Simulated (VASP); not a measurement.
## Driving VASP from ASE on GePd

Do ASE scripts that read GePd from different structure formats give one answer, and do several routes find one equilibrium volume? All runs use PBEsol. Left out of this account: 1 further run (self-consistent run: a reference on another mesh). The start is a cell from a database of measured crystal structures.

Main program and level: VASP 6.6.1; PBEsol; plane waves and PAW (Ge_d, Pd).

Report form: the programs' logs are mostly left out.

## Step 1: The starting structure

It takes space group Pnma (No. 62, orthorhombic). Conventional cell: a = 5.782 Å, b = 3.481 Å, c = 6.259 Å, α = 90.00°, β = 90.00°, γ = 90.00°. Nearest to Ge lie 5 Pd at 2.36 to 2.63 Å. Pd has 5 Ge at 2.36 to 2.63 Å nearest. Farther neighbours are not listed.

Structure file:

```cif
data_structure
_symmetry_space_group_name_H-M 'P 1'
_symmetry_Int_Tables_number 1
_cell_length_a 5.7820
_cell_length_b 3.4810
_cell_length_c 6.2590
_cell_angle_alpha 90.000
_cell_angle_beta 90.000
_cell_angle_gamma 90.000
_cell_volume 125.98
loop_
_atom_site_label
_atom_site_type_symbol
_atom_site_fract_x
_atom_site_fract_y
_atom_site_fract_z
_atom_site_occupancy
Ge1 Ge 0.81000 0.75000 0.57500 1
Ge2 Ge 0.19000 0.25000 0.42500 1
Ge3 Ge 0.69000 0.25000 0.07500 1
Ge4 Ge 0.31000 0.75000 0.92500 1
Pd5 Pd 0.99500 0.75000 0.16600 1
Pd6 Pd 0.00500 0.25000 0.83400 1
Pd7 Pd 0.50500 0.25000 0.66600 1
Pd8 Pd 0.49500 0.75000 0.33400 1
```

## Step 2: Self-consistent run (PBEsol, through ASE)

A single point through ASE, with the structure typed into the script.

run.py reads:

```python
import numpy as np
from ase.calculators.vasp import Vasp
from ase import Atoms
from ase.dft.bandgap import bandgap

atoms = Atoms(['Ge', 'Ge', 'Ge', 'Ge', 'Pd', 'Pd', 'Pd', 'Pd'],
              cell=[[5.782, 0.0, 0.0], [0.0, 3.481, 0.0], [0.0, 0.0, 6.259]],
              scaled_positions=[[0.81, 0.75, 0.575], [0.19, 0.25, 0.425], [0.69, 0.25, 0.075], [0.31, 0.75, 0.925], [0.995, 0.75, 0.166], [0.005, 0.25, 0.834], [0.505, 0.25, 0.666], [0.495, 0.75, 0.334]],
              pbc=True)

calc = Vasp(
    xc='pbesol',
    pp='PBE',
    prec='Accurate',
    encut=410,
    ediff=1e-06,
    nelm=100,
    ismear=-1,
    sigma=0.05,
    lreal=False,
    algo='Normal',
    nbands=59,
    lasph=True,
    lorbit=11,
    lwave=False,
    lcharg=False,
    kpar=8,
    isif=2,
    pp_version='64',
    setups={'Ge': '_d', 'Pd': ''},
    kpts=(5, 9, 5),
    gamma=True,
    txt='vasp.out',
)
atoms.calc = calc

print("energy (eV):", round(atoms.get_potential_energy(), 6))
print("Fermi level (eV):", round(calc.get_fermi_level(), 4))
print("forces (eV/A):")
print(np.round(atoms.get_forces(), 4))
print("stress (GPa, Voigt, tension positive):", np.round(atoms.get_stress() * 160.21766, 3))
gap, p1, p2 = bandgap(calc, direct=False)
print("gap on the mesh (eV):", round(gap, 4))
```

The projector-augmented-wave data sets are Ge_d and Pd (PBE family, release 64).

On the command line:

```
$ export ASE_VASP_COMMAND="mpirun -np 8 vasp_std"
$ python run.py
```

Run time: 25 s. Hardware: 8 MPI ranks of Intel Xeon 6975P-C (Granite Rapids), shared host; peak memory 2.5 GiB; 3 min of CPU time.

The PAW data sets were made with PBE, which is usual practice but a small mismatch for other functionals. At this level the cell is under a pressure of 3.5 GPa, so at these settings it is away from equilibrium.

This step gave:

```yaml
scf_cycles: 14
electrons: 96
bands: 59
irreducible_k_points: 45
symmetry_operations: 8
free_energy_toten: -46.97 eV
energy_at_zero_smearing: -46.96 eV
fermi_energy: 9.208 eV
pressure: 3.501 GPa
metallic: yes
```

Force by atom:

| atom | x (eV/Å) | y (eV/Å) | z (eV/Å) | size |
| --- | --- | --- | --- | --- |
| Ge1 | 1.12 | 0.00 | 0.49 | 1.22 |
| Ge2 | -1.12 | 0.00 | -0.49 | 1.22 |
| Ge3 | -1.12 | 0.00 | 0.49 | 1.22 |
| Ge4 | 1.12 | 0.00 | -0.49 | 1.22 |
| Pd5 | -0.23 | 0.00 | 2.25 | 2.26 |
| Pd6 | 0.23 | 0.00 | -2.25 | 2.26 |
| Pd7 | 0.23 | 0.00 | 2.25 | 2.26 |
| Pd8 | -0.23 | 0.00 | -2.25 | 2.26 |

The pressure is 3.50 GPa and the largest force 2.257 eV/Å, so the cell is not at a minimum at these settings.

## Step 3: Total energy, forces and stress (PBEsol, through ASE)

The single point through ASE, with the structure read from a CIF with its space group. The mesh changes to 5×8×5, so this is no clean test of the format.

run.py, as its differences from that of step 2:

```diff
@@ -2,9 +2,6 @@
 from ase.calculators.vasp import Vasp
-from ase import Atoms
+from ase.io import read
 from ase.dft.bandgap import bandgap
 
-atoms = Atoms(['Ge', 'Ge', 'Ge', 'Ge', 'Pd', 'Pd', 'Pd', 'Pd'],
-              cell=[[5.782, 0.0, 0.0], [0.0, 3.481, 0.0], [0.0, 0.0, 6.259]],
-              scaled_positions=[[0.81, 0.75, 0.575], [0.19, 0.25, 0.425], [0.69, 0.25, 0.075], [0.31, 0.75, 0.925], [0.995, 0.75, 0.166], [0.005, 0.25, 0.834], [0.505, 0.25, 0.666], [0.495, 0.75, 0.334]],
-              pbc=True)
+atoms = read('GePd.cif')
 
@@ -30,3 +27,3 @@
     setups={'Ge': '_d', 'Pd': ''},
-    kpts=(5, 9, 5),
+    kpts=(5, 8, 5),
     gamma=True,
```

GePd.cif reads:

```cif
data_GePd
_cell_length_a 5.78200000
_cell_length_b 3.48100000
_cell_length_c 6.25900000
_cell_angle_alpha 90.00000000
_cell_angle_beta 90.00000000
_cell_angle_gamma 90.00000000
_space_group_name_H-M_alt 'Pnma'
_space_group_name_Hall '-P 2ac 2n'
_space_group_IT_number 62
loop_
_space_group_symop_operation_xyz
'x,y,z'
'-x,-y,-z'
'-x+1/2,-y,z+1/2'
'x+1/2,y,-z+1/2'
'x+1/2,-y+1/2,-z+1/2'
'-x+1/2,y+1/2,z+1/2'
'-x,y+1/2,-z'
'x,-y+1/2,z'
loop_
_atom_site_label
_atom_site_type_symbol
_atom_site_symmetry_multiplicity
_atom_site_Wyckoff_symbol
_atom_site_fract_x
_atom_site_fract_y
_atom_site_fract_z
_atom_site_occupancy
Ge1 Ge 4 c 0.8100000000 0.7500000000 0.5750000000 1
Pd1 Pd 4 c 0.9950000000 0.7500000000 0.1660000000 1
```

Wall time 26 s (8 MPI ranks); peak memory 2.5 GiB.

Numbers from this step:

```
free energy (TOTEN)     : -46.95 eV
energy at zero smearing : -46.94 eV
Fermi energy            : 9.253 eV
pressure                : 3.547 GPa
```

Force by atom:

| atom | x (eV/Å) | y (eV/Å) | z (eV/Å) | size |
| --- | --- | --- | --- | --- |
| Ge1 | 1.12 | 0.00 | 0.49 | 1.22 |
| Ge2 | -1.12 | 0.00 | -0.49 | 1.22 |
| Ge3 | -1.12 | 0.00 | 0.49 | 1.22 |
| Ge4 | 1.12 | 0.00 | -0.49 | 1.22 |
| Pd5 | -0.22 | 0.00 | 2.24 | 2.25 |
| Pd6 | 0.22 | 0.00 | -2.24 | 2.25 |
| Pd7 | 0.22 | 0.00 | 2.24 | 2.25 |
| Pd8 | -0.22 | 0.00 | -2.24 | 2.25 |

The energy lies +2.59 meV an atom from the first script, on another mesh.

## Step 4: Relaxing cell and atoms (PBEsol, through ASE)

The start need not lie at this functional's minimum. ISIF = 3 frees volume, shape and positions, and EDIFFG sets the threshold on forces and stress at which the search stops.

run.py reads:

```python
import numpy as np
from ase.calculators.vasp import Vasp
from ase import Atoms

atoms = Atoms(['Ge', 'Ge', 'Ge', 'Ge', 'Pd', 'Pd', 'Pd', 'Pd'],
              cell=[[5.782, 0.0, 0.0], [0.0, 3.481, 0.0], [0.0, 0.0, 6.259]],
              scaled_positions=[[0.81, 0.75, 0.575], [0.19, 0.25, 0.425], [0.69, 0.25, 0.075], [0.31, 0.75, 0.925], [0.995, 0.75, 0.166], [0.005, 0.25, 0.834], [0.505, 0.25, 0.666], [0.495, 0.75, 0.334]],
              pbc=True)

calc = Vasp(
    xc='pbesol',
    pp='PBE',
    prec='Accurate',
    encut=410,
    ediff=1e-06,
    nelm=100,
    ismear=-1,
    sigma=0.05,
    lreal=False,
    algo='Normal',
    nbands=59,
    lasph=True,
    lorbit=11,
    lwave=False,
    lcharg=False,
    kpar=8,
    ibrion=2,
    nsw=60,
    isif=3,
    ediffg=-0.01,
    pp_version='64',
    setups={'Ge': '_d', 'Pd': ''},
    kpts=(5, 9, 5),
    gamma=True,
    txt='vasp.out',
)
atoms.calc = calc

print("energy (eV):", round(atoms.get_potential_energy(), 6))
print("Fermi level (eV):", round(calc.get_fermi_level(), 4))
print("forces (eV/A):")
print(np.round(atoms.get_forces(), 4))
print("stress (GPa, Voigt, tension positive):", np.round(atoms.get_stress() * 160.21766, 3))
print("cell (A, degrees):", np.round(atoms.cell.cellpar(), 4))
print("volume (A^3):", round(atoms.get_volume(), 4))
print("positions:")
print(np.round(atoms.get_scaled_positions(), 5))
```

It took 3.5 min on 8 MPI ranks; peak memory 2.7 GiB; 26 min of CPU time.

The run keeps the 8 symmetry operations of its start, so it cannot find a distortion of lower symmetry.

Relaxation path:

| step | energy less that of the first step (eV) | largest force (eV/Å) | pressure (GPa) | volume (Å³) |
| --- | --- | --- | --- | --- |
| 1 | 0.0000 | 2.2569 | 3.50 | 125.98 |
| 2 | -0.4985 | 0.2943 | -6.80 | 132.35 |
| 3 | -0.5205 | 0.5457 | -5.53 | 131.11 |
| 4 | -0.6101 | 0.3327 | 4.48 | 122.90 |
| 5 | -0.6591 | 0.1884 | 0.25 | 125.81 |
| 6 | -0.6718 | 0.1128 | 0.25 | 125.93 |
| 7 | -0.6776 | 0.0752 | 0.20 | 126.10 |
| 8 | -0.6777 | 0.0701 | 0.23 | 126.08 |
| 9 | -0.6789 | 0.0508 | -0.32 | 126.57 |
| 10 | -0.6789 | 0.0493 | -0.44 | 126.61 |
| 11 | -0.6797 | 0.0295 | -0.27 | 126.53 |
| 12 | -0.6798 | 0.0192 | -0.06 | 126.40 |
| 13 | -0.6799 | 0.0144 | -0.11 | 126.45 |
| 14 | -0.6800 | 0.0095 | 0.00 | 126.35 |

| conventional cell, symmetrised | before | after | change |
| --- | --- | --- | --- |
| a (Å) | 5.782 | 5.757 | -0.4 % |
| b (Å) | 3.481 | 3.512 | +0.9 % |
| c (Å) | 6.259 | 6.250 | -0.1 % |
| volume (Å³/atom) | 15.75 | 15.79 | +0.3 % |

The atoms that moved most (Å, as changes of fractional coordinates times the final cell):

| atom | dx | dy | dz | length |
| --- | --- | --- | --- | --- |
| Pd8 | -0.004 | 0.000 | -0.144 | 0.145 |
| Pd5 | -0.004 | 0.000 | 0.144 | 0.145 |
| Pd6 | 0.004 | 0.000 | -0.144 | 0.145 |
| Pd7 | 0.004 | 0.000 | 0.144 | 0.145 |
| Ge4 | 0.033 | 0.000 | -0.016 | 0.036 |
| Ge2 | -0.033 | 0.000 | -0.016 | 0.036 |
| Ge1 | 0.033 | 0.000 | 0.016 | 0.036 |
| Ge3 | -0.033 | 0.000 | 0.016 | 0.036 |

The relaxed structure:

```xyz
8
Lattice="5.7574 0.0000 0.0000 0.0000 3.5116 0.0000 0.0000 0.0000 6.2497" Properties=species:S:1:pos:R:3 pbc="T T T"
Ge    4.6961    2.6337    3.6097
Ge    1.0613    0.8779    2.6400
Ge    3.9400    0.8779    0.4848
Ge    1.8174    2.6337    5.7649
Pd    5.7244    2.6337    1.1819
Pd    0.0330    0.8779    5.0678
Pd    2.9117    0.8779    4.3067
Pd    2.8457    2.6337    1.9430
```

Numbers from this step:

```
free energy (TOTEN)             : -47.65 eV
energy at zero smearing         : -47.64 eV
Fermi energy                    : 9.183 eV
pressure                        : -0.003674 GPa
SCF cycles over all ionic steps : 106
```

It ends with a largest force of 0.010 eV/Å and a pressure of 0.00 GPa.

## Step 5: Equation of state by an ASE loop (PBEsol)

An ASE loop scales the volume and fits the energies, which gives the bulk modulus from energies alone.

run.py reads:

```python
import numpy as np
from ase.calculators.vasp import Vasp
from ase.io import read
from ase.eos import EquationOfState
from ase.units import GPa

atoms = read('GePd.cif')

calc = Vasp(
    xc='pbesol',
    pp='PBE',
    prec='Accurate',
    encut=410,
    ediff=1e-06,
    nelm=100,
    ismear=-1,
    sigma=0.05,
    lreal=False,
    algo='Normal',
    nbands=59,
    lasph=True,
    lorbit=11,
    lwave=False,
    lcharg=False,
    kpar=8,
    isif=2,
    pp_version='64',
    setups={'Ge': '_d', 'Pd': ''},
    kpts=(5, 9, 5),
    gamma=True,
    txt='vasp.out',
)
atoms.calc = calc

cell, volumes, energies = atoms.get_cell(), [], []
for x in [0.94, 0.96, 0.98, 1.0, 1.02, 1.04, 1.06]:
    atoms.set_cell(cell * x ** (1 / 3), scale_atoms=True)
    volumes.append(atoms.get_volume())
    energies.append(atoms.get_potential_energy())
    print(f"{x:.2f}  V = {volumes[-1]:.4f} A^3  E = {energies[-1]:.6f} eV")
v0, e0, b0 = EquationOfState(volumes, energies, eos="birchmurnaghan").fit()
print(f"V0 = {v0:.4f} A^3  E0 = {e0:.6f} eV  B0 = {b0 / GPa:.2f} GPa")
```

GePd.cif reads:

```cif
data_GePd
_cell_length_a 5.78200000
_cell_length_b 3.48100000
_cell_length_c 6.25900000
_cell_angle_alpha 90.00000000
_cell_angle_beta 90.00000000
_cell_angle_gamma 90.00000000
_space_group_name_H-M_alt 'P1'
_space_group_name_Hall 'P 1'
_space_group_IT_number 1
loop_
_space_group_symop_operation_xyz
'x,y,z'
loop_
_atom_site_label
_atom_site_type_symbol
_atom_site_symmetry_multiplicity
_atom_site_Wyckoff_symbol
_atom_site_fract_x
_atom_site_fract_y
_atom_site_fract_z
_atom_site_occupancy
Ge1 Ge 1 a 0.8100000000 0.7500000000 0.5750000000 1
Ge2 Ge 1 a 0.1900000000 0.2500000000 0.4250000000 1
Ge3 Ge 1 a 0.6900000000 0.2500000000 0.0750000000 1
Ge4 Ge 1 a 0.3100000000 0.7500000000 0.9250000000 1
Pd1 Pd 1 a 0.9950000000 0.7500000000 0.1660000000 1
Pd2 Pd 1 a 0.0050000000 0.2500000000 0.8340000000 1
Pd3 Pd 1 a 0.5050000000 0.2500000000 0.6660000000 1
Pd4 Pd 1 a 0.4950000000 0.7500000000 0.3340000000 1
```

The job ended after 3.3 min (8 MPI ranks; peak memory 2.6 GiB).

Numbers from this step:

| Item | Value |
| --- | --- |
| bulk modulus | 147.3 GPa |
| equilibrium volume of the fit | 16.15 Å³/atom |

The fitted volume lies +2.25 % from the relaxed one.

## Step 6: Relaxation driven by ASE (PBEsol)

Here ASE drives the relaxation and calls VASP for forces and stress at each step.

run.py reads:

```python
import numpy as np
from ase.calculators.vasp import Vasp
from ase import Atoms
from ase.optimize import BFGS
from ase.filters import FrechetCellFilter

atoms = Atoms(['Ge', 'Ge', 'Ge', 'Ge', 'Pd', 'Pd', 'Pd', 'Pd'],
              cell=[[5.782, 0.0, 0.0], [0.0, 3.481, 0.0], [0.0, 0.0, 6.259]],
              scaled_positions=[[0.81, 0.75, 0.575], [0.19, 0.25, 0.425], [0.69, 0.25, 0.075], [0.31, 0.75, 0.925], [0.995, 0.75, 0.166], [0.005, 0.25, 0.834], [0.505, 0.25, 0.666], [0.495, 0.75, 0.334]],
              pbc=True)

calc = Vasp(
    xc='pbesol',
    pp='PBE',
    prec='Accurate',
    encut=410,
    ediff=1e-06,
    nelm=100,
    ismear=-1,
    sigma=0.05,
    lreal=False,
    algo='Normal',
    nbands=59,
    lasph=True,
    lorbit=11,
    lwave=False,
    lcharg=False,
    kpar=8,
    isif=2,
    pp_version='64',
    setups={'Ge': '_d', 'Pd': ''},
    kpts=(5, 9, 5),
    gamma=True,
    txt='vasp.out',
)
atoms.calc = calc

BFGS(FrechetCellFilter(atoms)).run(fmax=0.02, steps=30)
print("cell (A, degrees):", np.round(atoms.cell.cellpar(), 4))
print("volume (A^3):", round(atoms.get_volume(), 4))
print("energy (eV):", round(atoms.get_potential_energy(), 6))
print("Fermi level (eV):", round(calc.get_fermi_level(), 4))
print("forces (eV/A):")
print(np.round(atoms.get_forces(), 4))
print("stress (GPa, Voigt, tension positive):", np.round(atoms.get_stress() * 160.21766, 3))
```

Run time: 7.5 min. Hardware: 8 MPI ranks; peak memory 2.5 GiB; 51 min of CPU time.

This step gave:

```yaml
optimizer_steps: 19
volume_after_bfgs: 15.80 Å³/atom
```

## Step 7: A single point (PBEsol, through ASE), changed input

A single point gives energy, forces and stress at these settings. Some settings are moved from the usual, to see what they do.

run.py, as its differences from that of step 6:

```diff
@@ -3,4 +3,3 @@
 from ase import Atoms
-from ase.optimize import BFGS
-from ase.filters import FrechetCellFilter
+from ase.dft.bandgap import bandgap
 
@@ -32,3 +31,3 @@
     kpts=(5, 9, 5),
-    gamma=True,
+    gamma=False,
     txt='vasp.out',
@@ -37,5 +36,2 @@
 
-BFGS(FrechetCellFilter(atoms)).run(fmax=0.02, steps=30)
-print("cell (A, degrees):", np.round(atoms.cell.cellpar(), 4))
-print("volume (A^3):", round(atoms.get_volume(), 4))
 print("energy (eV):", round(atoms.get_potential_energy(), 6))
@@ -45 +41,3 @@
 print("stress (GPa, Voigt, tension positive):", np.round(atoms.get_stress() * 160.21766, 3))
+gap, p1, p2 = bandgap(calc, direct=False)
+print("gap on the mesh (eV):", round(gap, 4))
```

Run time: 18 s. Hardware: 8 MPI ranks; peak memory 2.5 GiB.

This step gave:

```
free energy (TOTEN)     : -46.97 eV
energy at zero smearing : -46.96 eV
Fermi energy            : 9.208 eV
pressure                : 3.501 GPa
```

Force by atom:

(Unchanged from step 2.)

The pressure is 3.50 GPa and the largest force 2.257 eV/Å, so the cell is not at a minimum at these settings.

## Step 8: Side by side

```
                                                run  atoms   mesh  energy (eV/atom)  pressure (GPa)
               ASE, structure typed into the script      8  5×9×5          -5.87062           3.501
ASE, structure read from a CIF with its space group      8  5×8×5          -5.86803           3.547
```

## Step 9: Results

| Quantity | Value |
| --- | --- |
| energy, ASE, structure typed into the script | -5.87062 eV/atom |
| energy, ASE, structure read from a CIF with its space group | -5.86803 eV/atom |
| volume from VASP's own relaxation | 15.79 Å³/atom |
| volume from the fit of the ASE volume loop | 16.15 Å³/atom |
| volume from BFGS in ASE | 15.80 Å³/atom |

**Reading.** With the structure read from a CIF with its space group, ASE's run differs from the first script by +2.6 meV an atom, which comes from its other mesh. The routes to the equilibrium volume agree within 2.25 %. VASP's relaxation keeps the plane waves of its start, while ASE starts VASP afresh at each cell, and a loop at fixed shape can't relax anything but the volume.

[Lines on the potential files, build, host, timing and source positions are cut from VASP's logs without a mark.]

[Logs are printed without paths, hosts, clocks, repeated set-up lines and the standing remarks that a program may print on its own settings, such as how far it seeks lower states.]

[Hosts, paths, dates, database ids (printed as entryN), source tags and the programs' standing remarks are cut or masked in the printed files.]

[A measured line is paired with the nearest computed mode of its activity, which favours agreement.]

[In band tables of VASP the shares of atoms and orbitals are scaled to a sum of 1 inside the atoms' spheres.]
